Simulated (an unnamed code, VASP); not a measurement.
# CuCl (Nantokite): VASP beside the unnamed code

Aim: how closely do two programs agree when they are given the same cell, functional and k mesh? The two relaxations start from unlike cells of this crystal (the structure described is the unnamed code's start), so only their ends are compared.

Calculated with the unnamed code; plane waves, with VASP 6.6.1 beside it; PBE.

## Step 1: Set-up

Symmetry: F-43m, No. 216, cubic system. The conventional cell has a = 5.406 Å, b = 5.406 Å, c = 5.406 Å, α = 90.00°, β = 90.00°, γ = 90.00°. Nearest to Cu lie 4 Cl at 2.34 Å. Nearest to Cl lie 4 Cu at 2.34 Å. Farther neighbours and most contacts between anions are not listed.

Structure file:

```cif
data_structure
_symmetry_space_group_name_H-M 'F-43m'
_symmetry_Int_Tables_number 216
_cell_length_a 5.4057
_cell_length_b 5.4057
_cell_length_c 5.4057
_cell_angle_alpha 90.000
_cell_angle_beta 90.000
_cell_angle_gamma 90.000
_cell_volume 157.96
loop_
_atom_site_label
_atom_site_type_symbol
_atom_site_symmetry_multiplicity
_atom_site_Wyckoff_symbol
_atom_site_fract_x
_atom_site_fract_y
_atom_site_fract_z
_atom_site_occupancy
Cu1 Cu 4 a 0.00000 0.00000 0.00000 1
Cl1 Cl 4 d 0.25000 0.25000 0.75000 1
```

## Step 2: unnamed code: relaxation of cell and atoms, PBE

The unnamed code runs on its PAW soft_1 files.

The relaxed volume is the usual yardstick between codes: in a stiff, nearly cubic crystal its relative difference is about their pressure difference at one cell divided by the bulk modulus.

File input.yaml:

```yaml
crystal:
  lattice:
    - [0.0, 2.70285, 2.70285]
    - [2.70285, 0.0, 2.70285]
    - [2.70285, 2.70285, 0.0]
  atoms:
    - { symbol: Cu, position: [0.0, 0.0, 0.0] }
    - { symbol: Cl, position: [0.25, 0.25, 0.25] }
kpoints:
  mp_grid: { grid: [10, 10, 10] }
hamiltonian:
  xc: pbe
  pseudopotentials: { kind: paw, paw: { folder: soft_1 } }
scf:
  occupations: { method: gaussian, width: 0.02 }
output:
  forces: true
  stress: true
  eigenvalues: true
relax:
  adjacent_minimum: "off"
  f_tol: 0.005
  max_steps: 80
  cell: { stress_tol: 0.05 }
```

On the command line:

```sh
> dft run input.yaml --threads 4 --pin off --max-ram 8192MiB --backend cpu --events-out ev --progress --plain --runs-dir out
```

Numbers of over 12 decimals in the logs are rounded to 6 here.

The log of the run:

```text
Engine: dft, x86_64-unknown-linux-gnu
Pseudopotentials: kind: paw
Pseudopotential: Cu, paw, valence charge 19, recommended cutoff 420 eV (normal), soft_1/Cu.paw
Pseudopotential: Cl, paw, valence charge 7, recommended cutoff 420 eV (normal), soft_1/Cl.paw
Functional definition: PBE
  parameter kappa = 0.804
  parameter beta = 0.066725
  exchange = pbe_x(kappa = kappa, mu = beta*pi^2/3)
  correlation = pbe_c(beta = beta)
Crystal: 2 atoms, lattice volume = 39.491 Å³
Basis set: ecut = 420 eV, 749 PW (Γ), exchange–correlation on 54×54×54 points (8 copies of the dense FFT grid, shifted against one another)
Bands: 17, of which v1, the nominal top of the filled ones, is band 13 counted from 1 (12 counted from 0)
Symmetry: 24 space group operations
Space group: F-43m (ITA 216), of the structure as read, at distance tolerance 3.4e-5 Å
k-points: 47 of 1000 (time reversal used)
Non-local potential: Cu, projectors of the file, l = 0: 3, l = 1: 2, l = 2: 3, l = 3: 1
Non-local potential: Cl, projectors of the file, l = 0: 2, l = 1: 2, l = 2: 1
PAW form: soft (Blöchl's): semilocal exchange-correlation on the pseudo side does not see the compensation charge
PAW one-centre angular grid: Cu, 590 points (default); XC on 64 Gauss nodes
PAW one-centre angular grid: Cl, 110 points (default); XC on 64 Gauss nodes
Initial density: superposition of atomic densities (chi_scale 0.1, normalization cell, long waves kept (reshape's long-wave potential 0.00 eV rms))
Initial wavefunctions: pseudopotential atomic-orbital guess
Functional: x = pbe(κ = 0.804, μ = 0.219515), c = pbe(β = 0.066725)
SCF iter   1: F=—  HF=-7706.285987 eV  |F-HF|=—  |Δ(HF+E_count)|=         —  Δρ=1.02e-1  dr2=3.37e0  ethr=3.10e-3  ⟨swp⟩=5.2  Hψ=4323  notcnv=0
preconditioner: auto → none  [insulator: Δε(μ)=1.816 eV  Ē_g=11.498 eV  σ=0.020 eV  W_gap=1.00  n_scr=14 (ndim 8)  ℏωp=25.1 eV  f_vac=0.098  D(μ)=0.00/eV (n_scr^D=0)  ε∞_Penn≈5.8]
SCF iter   2: F=—  HF=-7706.591853 eV  |F-HF|=—  |Δ(HF+E_count)|=   3.06e-1  Δρ=1.73e-1  dr2=6.92e0  ethr=3.10e-3  ⟨swp⟩=3.9  Hψ=2337  notcnv=0  recentre
preconditioner: auto → LDOS  [insulator: Δε(μ)=0.036 eV  Ē_g=9.570 eV  σ=0.020 eV  W_gap=0.72  n_scr=14 (ndim 8)  ℏωp=25.1 eV  f_vac=0.133  D(μ)=1.23/eV (n_scr^D=14)  ε∞_Penn≈7.9  β→1.0]
SCF iter   3: F=—  HF=-7705.550772 eV  |F-HF|=—  |Δ(HF+E_count)|=    1.04e0  Δρ=4.16e-2  dr2=4.98e-1  ethr=3.10e-3  ⟨swp⟩=3.0  Hψ=2111  notcnv=0
SCF iter   4: F=—  HF=-7705.429847 eV  |F-HF|=—  |Δ(HF+E_count)|=   1.21e-1  Δρ=4.63e-3  dr2=4.51e-3  ethr=1.92e-3  ⟨swp⟩=2.0  Hψ=1575  notcnv=0
SCF iter   5: F=—  HF=-7705.452504 eV  |F-HF|=—  |Δ(HF+E_count)|=   2.27e-2  Δρ=1.50e-2  dr2=6.88e-2  ethr=1.73e-5  ⟨swp⟩=3.0  Hψ=2096  notcnv=0
SCF iter   6: F=—  HF=-7705.438482 eV  |F-HF|=—  |Δ(HF+E_count)|=   1.40e-2  Δρ=1.78e-3  dr2=7.45e-4  ethr=1.73e-5  ⟨swp⟩=3.2  Hψ=2043  notcnv=0
SCF iter   7: F=—  HF=-7705.438343 eV  |F-HF|=—  |Δ(HF+E_count)|=   1.38e-4  Δρ=5.24e-4  dr2=8.87e-5  ethr=2.86e-6  ⟨swp⟩=2.0  Hψ=1377  notcnv=0
SCF iter   8: F=—  HF=-7705.438321 eV  |F-HF|=—  |Δ(HF+E_count)|=   2.26e-5  Δρ=2.08e-4  dr2=1.40e-5  ethr=3.41e-7  ⟨swp⟩=2.2  Hψ=1076  notcnv=0
SCF iter   9: F=—  HF=-7705.438318 eV  |F-HF|=—  |Δ(HF+E_count)|=   2.57e-6  Δρ=3.77e-5  dr2=4.10e-7  ethr=5.38e-8  ⟨swp⟩=2.0  Hψ=1028  notcnv=0
SCF iter  10: F=-7705.438318 eV  HF=-7705.438318 eV  |F-HF|=7.42e-9  |Δ(HF+E_count)|=   8.13e-8  Δρ=5.64e-6  dr2=7.52e-9  ethr=3.85e-10  ⟨swp⟩=5.2  Hψ=3064  notcnv=0
SCF 1 converged in 10 iterations: F = -7705.438318 eV  dr2 = 7.52e-9
  greatest PAW one-centre occupation: 1.000 electrons in one spin orbital (limit 2), on the Cu atom at site 0 (counted from 0), in its partial waves of l = 0
relax step   1: F+E_penalty+E_count = -7705.43831797 eV  Δ(F+E_penalty+E_count) = +0.000e0 eV  max|allowed force component| = 2.313e-17 eV/Å  Δτ_max = 0.0000 Å  P = +0.485 GPa  Ω = 39.491 Å³  (10 SCF iters, dr2 threshold 1.00e-7 eV, accepted)
[...]
relax step   2: F+E_penalty+E_count = -7705.43858421 eV  Δ(F+E_penalty+E_count) = -2.662e-4 eV  max|allowed force component| = 2.429e-17 eV/Å  Δτ_max = 0.0000 Å  P = +0.296 GPa  Ω = 39.640 Å³  energy of the carried Pulay correction = -9.602e-5 eV  (4 SCF iters, dr2 threshold 2.00e-7 eV, accepted)
[...]
relax step   3: F+E_penalty+E_count = -7705.43865025 eV  Δ(F+E_penalty+E_count) = -6.604e-5 eV  max|allowed force component| = 2.660e-17 eV/Å  Δτ_max = 0.0000 Å  P = +0.002 GPa  Ω = 39.874 Å³  energy of the carried Pulay correction = -2.461e-4 eV  (5 SCF iters, dr2 threshold 2.00e-7 eV, accepted)
[...]
relax step   4: F+E_penalty+E_count = -7705.43890229 eV  Δ(F+E_penalty+E_count) = -2.520e-4 eV  max|allowed force component| = 2.082e-17 eV/Å  Δτ_max = 0.0000 Å  P = +0.001 GPa  Ω = 39.874 Å³  stress off target by 9.46e-4 GPa  SCF on the basis re-selected at this cell (its energy is not comparable with the rows above)  (7 SCF iters)
basis re-selected at this cell: Δ(F+E_penalty+E_count) = -2.520e-4 eV, ΔP = -0.002 GPa vs the last step (what re-selecting the basis moved, of the pressure what is left beyond the Pulay correction that the steps carried, after the strain that the cell walked since its last selection, with what the two solves' SCF thresholds leave and, on support functions, any second-order correction that the steps lacked; it is no m [...]
SCF converged after 7 iterations
Free energy (F): -7705.438902 eV
Harris-Foulkes:  -7705.438902 eV  (|F-HF|=1.09e-11)
Internal energy: -7705.438902 eV  (E = F + TS)
E sigma→0 (E₀):  -7705.438902 eV
Fermi energy:    7.428420 eV
--- Per-component energies (eV) ---
  E_band       = -523.476695
  E_kinetic    = 412.419102
  E_local      = -6328.584868  (includes V_loc(G=0)·N_el)
  E_nonlocal   = 938.438311
  E_hartree    = 2710.201081
  E_xc         = -173.804564
  E_vxc        = -202.087528  (∫ρ·V_xc dr)
  E_paw        = -2485.278989  (= ΣΔE_a)
  E_vpaw       = -764.064557  (= ΣTr[D̂ρ^β])
  E_aug_tail   = 0.001067  (compensation charges beyond the density's cutoff)
  E_ewald      = -2778.830042
  E_smearing   = -0.000000  (= −TS)
  E_closure    = 0.000000  (closes the sum)
  Σ components = -7705.438902   (vs F -7705.438902, Δ=0.00e0)
--- Forces (eV/Å), atoms counted from 1 ---
  atom   1  Cu    -0.00000000     0.00000000     0.00000000
  atom   2  Cl    -0.00000000     0.00000000     0.00000000
  max |Σ_I F_I| component: 1.53e-16 eV/Å
--- Stress (GPa, compression-positive) ---
        0.000946      -0.000000      -0.000000
       -0.000000       0.000946      -0.000000
       -0.000000       0.000000       0.000946
  P = ⅓ Tr σ = 0.0009 GPa (0.009 kbar)
--- Band table (eV; the first three rows and the last of 47) ---
  k-point 0: bands = [... 9 lower, 5.7009, 7.1658, 7.1658, 7.1658, 7.6902, 13.8158, 13.8158, 13.8158]
  k-point 1: bands = [... 9 lower, 5.6946, 6.8927, 7.1192, 7.1192, 8.1598, 13.5805, 13.9475, 13.9475]
  k-point 2: bands = [... 9 lower, 5.6883, 6.5219, 6.9949, 6.9949, 8.9615, 13.2242, 14.2173, 14.2173]
  k-point 46: bands = [... 9 lower, 5.6214, 5.8724, 6.0687, 6.3748, 11.9427, 12.2356, 14.9066, 15.0361]
--- Relaxed structure (3 steps of the walk, 3 accepted, 1 SCFs on fresh bases) ---
  F+E_penalty+E_count = -7705.43890229 eV   max|allowed force component| = 2.082e-17 eV/Å   (the final SCF, on the basis selected at the relaxed cell)
  cell:  # Å, volume = 39.8744 Å³
    - [0, 2.711575, 2.711575]
    - [2.711575, 0, 2.711575]
    - [2.711575, 2.711575, 0]
  atoms:
    - { symbol: Cu, position: [0, 0, 0] }
    - { symbol: Cl, position: [0.250000, 0.250000, 0.250000] }
```

The job ended after 12 s (4 threads of Intel Xeon at 2.50GHz (Skylake/Cascade Lake), shared host; peak memory 0.39 GiB).

## Step 3: VASP: relaxation of cell and atoms, PBE

Its own start cell and the same functional, mesh and smearing now go to VASP, with its own data sets.

Lines of VASP's logs that name or quote its potential files are left out.

File INCAR:

```
SYSTEM = CuCl
PREC = Accurate
ENCUT = 600
EDIFF = 1E-07
NELM = 120
ISMEAR = 0
SIGMA = 0.02
LREAL = .FALSE.
ALGO = Normal
GGA = PE
NBANDS = 15
LASPH = .TRUE.
LORBIT = 11
LWAVE = .FALSE.
LCHARG = .FALSE.
ISIF = 3
IBRION = 2
NSW = 80
EDIFFG = -0.005
GGA_COMPAT = .FALSE.
NELMIN = 4
EFERMI = MIDGAP
```

File POSCAR:

```
CuCl
1.0
    0.0000000000      2.7138542850      2.7138542850
    2.7138542850      0.0000000000      2.7138542850
    2.7138542850      2.7138542850      0.0000000000
Cu Cl
1 1
Direct
    0.0000000000      0.0000000000      0.0000000000
    0.2500000000      0.2500000000      0.2500000000
```

File KPOINTS:

```
Automatic mesh
0
Gamma
10 10 10
0 0 0
```

PAW data sets: Cu and Cl (PBE family, release 64).

On the command line:

```sh
> mpirun -np 1 vasp_std
```

The log of the run:

```text
[banner, memory and clock lines left out]
running    1 mpi-ranks, on    1 nodes
 distrk:  each k-point on    1 cores,    1 groups
 distr:  one band on    1 cores,    1 groups

 POSCAR found type information on POSCAR CuCl
 POSCAR found :  2 types and       2 ions
 LDA part: xc-table for (Slater+PW92), standard interpolation
 POSCAR, INCAR and KPOINTS ok, starting setup
 FFT: planning ... GRIDC
 FFT: planning ... GRID_SOFT
 FFT: planning ... GRID
 WAVECAR not read
 entering main loop
       N       E                     dE             d eps       ncg     rms          rms(c)
DAV:   1     0.124795362298E+03    0.12480E+03   -0.93198E+03  1410   0.161E+03
DAV:   2     0.469154417665E+01   -0.12010E+03   -0.11062E+03  1480   0.295E+02
DAV:   3    -0.625022845505E+01   -0.10942E+02   -0.10743E+02  1915   0.916E+01
DAV:   4    -0.653761347614E+01   -0.28739E+00   -0.28717E+00  1593   0.143E+01
DAV:   5    -0.654919761442E+01   -0.11584E-01   -0.11583E-01  2155   0.320E+00    0.518E+00
DAV:   6    -0.641695407098E+01    0.13224E+00   -0.14564E+00  1718   0.335E+01    0.308E+00
DAV:   7    -0.634478547969E+01    0.72169E-01   -0.46107E-01  1557   0.184E+01    0.184E+00
DAV:   8    -0.634314394679E+01    0.16415E-02   -0.12890E-02  2276   0.124E+00    0.684E-01
DAV:   9    -0.634305412284E+01    0.89824E-04   -0.31900E-03  1849   0.151E+00    0.649E-02
DAV:  10    -0.634310299170E+01   -0.48869E-04   -0.45279E-04  2289   0.436E-01    0.341E-02
DAV:  11    -0.634315793122E+01   -0.54940E-04   -0.99881E-05  1856   0.127E-01    0.161E-02
DAV:  12    -0.634315565954E+01    0.22717E-05   -0.52594E-06  2213   0.357E-02    0.849E-03
DAV:  13    -0.634315581641E+01   -0.15686E-06   -0.21455E-06  2101   0.240E-02    0.337E-03
DAV:  14    -0.634315586846E+01   -0.52050E-07   -0.14064E-07  1372   0.752E-03
   1 F= -.63431559E+01 E0= -.63431559E+01  d E =-.634316E+01
 curvature:   0.00 expect dE= 0.000E+00 dE for cont linesearch  0.000E+00
 trial: gam= 0.00000 g(F)=  0.101E-45 g(S)=  0.215E-04 ort = 0.000E+00 (trialstep = 0.100E+01)
 search vector abs. value=  0.215E-04
 bond charge predicted
       N       E                     dE             d eps       ncg     rms          rms(c)
DAV:   1    -0.634358466851E+01   -0.42885E-03   -0.64244E-03  1438   0.169E+00    0.160E-01
DAV:   2    -0.634328217296E+01    0.30250E-03   -0.28879E-03  1445   0.147E+00    0.535E-02
DAV:   3    -0.634317160998E+01    0.11056E-03   -0.49292E-04  1445   0.680E-01    0.274E-02
DAV:   4    -0.634316157987E+01    0.10030E-04   -0.36244E-05  2210   0.689E-02    0.138E-02
DAV:   5    -0.634315892668E+01    0.26532E-05   -0.46413E-06  2245   0.510E-02    0.446E-03
DAV:   6    -0.634315826018E+01    0.66650E-06   -0.12708E-06  2185   0.159E-02    0.114E-03
DAV:   7    -0.634315830097E+01   -0.40788E-07   -0.69226E-08  1006   0.259E-03
   2 F= -.63431583E+01 E0= -.63431583E+01  d E =-.243251E-05
 trial-energy change:   -0.000002  1 .order   -0.000007   -0.000021    0.000008
 step:   0.5059(harm=  0.7397)  dis= 0.00000  next Energy=    -6.343161 (dE=-0.484E-05)
 reached required accuracy - stopping structural energy minimisation
```

Hardware: 1 MPI rank of Intel Xeon Platinum 8488C (Sapphire Rapids), shared host.

From OUTCAR (step 3):

```text
ion  position               nearest neighbor table
   1  0.000  0.000  0.000-   2 2.35   2 2.35   2 2.35   2 2.35
   2  0.250  0.250  0.250-   1 2.35   1 2.35   1 2.35   1 2.35

  LATTYP: Found a face centered cubic cell.
 ALAT       =     5.4277085700

 Subroutine GETGRP returns: Found 24 space group operations
 (whereof 24 operations were pure point group operations)

The static configuration has the point symmetry T_d .

 Found     47 irreducible k-points:

   k-points           NKPTS =     47   k-points in BZ     NKDIM =     47   number of bands    NBANDS=     15

   dimension x,y,z NGX =    32 NGY =   32 NGZ =   32
   dimension x,y,z NGXF=    64 NGYF=   64 NGZF=   64

   ENCUT  =  600.0 eV  44.10 Ry    6.64 a.u.   7.67  7.67  7.67*2*pi/ulx,y,z

   NELECT =      18.0000    total number of electrons

 k-points in reciprocal lattice and weights: Automatic mesh
   0.00000000  0.00000000  0.00000000       0.001
   0.10000000  0.00000000  0.00000000       0.008
   0.20000000  0.00000000  0.00000000       0.008
   0.30000000  0.00000000  0.00000000       0.008
   0.40000000  0.00000000  0.00000000       0.008
   0.50000000  0.00000000  0.00000000       0.004
   0.10000000  0.10000000  0.00000000       0.006
   0.20000000  0.10000000  0.00000000       0.024
   0.30000000  0.10000000  0.00000000       0.024
[...]
-0.30000000  0.40000000  0.20000000       0.024
  -0.30000000  0.50000000  0.20000000       0.012

 average (electrostatic) potential at core
       1 -66.0991       2 -93.2254

 E-fermi :   4.0553

 k-point     1 :       0.0000    0.0000    0.0000
  band No.  band energies     occupation
    ...
      5       2.3446      2.00000
      6       2.3446      2.00000
      7       3.7920      2.00000
      8       3.7920      2.00000
      9       3.7920      2.00000
     10       4.3187      0.00000
     11      10.5432      0.00000
     12      10.5432      0.00000
     13      10.5432      0.00000
     14      15.5042      0.00000
    ...

 k-point     2 :       0.1000    0.0000    0.0000
  band No.  band energies     occupation
    ...
      5       2.3384      2.00000
      6       2.3384      2.00000
      7       3.5225      2.00000
      8       3.7461      2.00000
      9       3.7461      2.00000
     10       4.7856      0.00000
     11      10.2946      0.00000
     12      10.6757      0.00000
     13      10.6757      0.00000
     14      15.1065      0.00000
    ...

 k-point     3 :       0.2000    0.0000    0.0000
  band No.  band energies     occupation
    ...
      5       2.3322      2.00000
      6       2.3322      2.00000
      7       3.1560      2.00000
      8       3.6234      2.00000
      9       3.6234      2.00000
     10       5.5869      0.00000
     11       9.9133      0.00000
     12      10.9459      0.00000
     13      10.9459      0.00000
     14      14.7034      0.00000
    ...

  Total       -0.0060596     -0.0060596     -0.0060596     -0.0000000     -0.0000000      0.0000000
  in kB       -0.2425624     -0.2425624     -0.2425624     -0.0000000     -0.0000000      0.0000000
  external PRESSURE =      -0.2425624 kB  Pullay stress =       0.0000000 kB

  energy-cutoff  :      600.00
  volume of cell :       40.02
      direct lattice vectors                 reciprocal lattice vectors
     0.000000000  2.714981635  2.714981635    -0.184163308  0.184163308  0.184163308
     2.714981635  0.000000000  2.714981635     0.184163308 -0.184163308  0.184163308
     2.714981635  2.714981635  0.000000000     0.184163308  0.184163308 -0.184163308

 POSITION                                       TOTAL-FORCE (eV/Angst)
 -----------------------------------------------------------------------------------
      5.42996      5.42996      5.42996         0.000000      0.000000      0.000000
      1.35749      1.35749      1.35749        -0.000000     -0.000000     -0.000000
 -----------------------------------------------------------------------------------
    total drift:                                0.000001      0.000001      0.000001

  FREE ENERGIE OF THE ION-ELECTRON SYSTEM (eV)
  ---------------------------------------------------
  free  energy   TOTEN  =        -6.3431583010 eV

  energy  without entropy=       -6.3431583010  energy(sigma->0) =       -6.34315830

 reached required accuracy - stopping structural energy minimisation

 total charge
# of ion       s       p       d       tot
------------------------------------------
    1        0.271   0.248   9.389   9.908
    2        1.586   3.501   0.000   5.087
--------------------------------------------------
tot          1.857   3.748   9.389  14.995

[... 3 further parts left out ...]
```

CONTCAR:

```
CuCl
   1.00000000000000
     0.0000000000000000    2.7149816354533294    2.7149816354533294
     2.7149816354533294    0.0000000000000000    2.7149816354533294
     2.7149816354533294    2.7149816354533294    0.0000000000000000
  Cu              Cl
     1     1
Direct
     1.0000000000000000    1.0000000000000000    1.0000000000000000
     0.2500000000000000    0.2500000000000000    0.2500000000000000
```

This run has no spin polarisation, so a moment on Cu, if there is one, isn't seen.

## Step 4: Side by side

Known differences besides the potentials themselves: the data sets hold 26 valence electrons in the unnamed code (on its PAW soft_1 files) and 18 in VASP; the cutoff is 420 eV in the unnamed code and 600 eV in VASP; the unnamed code adds a Pulay correction to the stress that steers its cell, VASP none. Total energies have different zeros and are not compared.

The two programs side by side:

```csv
quantity,unnamed code,VASP,difference
volume (Å³),39.87,40.02,-0.38 %
"edge a after relaxation, in the typed setting (Å)",3.835,3.840,-0.13 %
```

## Step 5: Outcome

| Quantity | Value |
| --- | --- |
| difference in volume (relaxation of cell and atoms, PBE) | -0.38 % |

The difference in volume is -0.38 % (relaxation of cell and atoms, PBE), within the 1.2 % picked in this series as the mark of a large difference, as far as the stopping tolerances let one tell. The data sets hold unlike numbers of valence electrons (26 in the unnamed code and 18 in VASP), so part of the differences may come from the potentials. How closely two codes agree says nothing of how well the functional describes the real material.

[Lines on the potential files, build, host, timing and source positions are cut from VASP's logs without a mark.]

[Logs are printed without paths, hosts, clocks, repeated set-up lines and the standing remarks that a program may print on its own settings, such as how far it seeks lower states.]

[Hosts, paths, dates, database ids (printed as entryN), source tags and the programs' standing remarks are cut or masked in the printed files.]

[VASP runs that did not converge can be left out without a line of their own.]
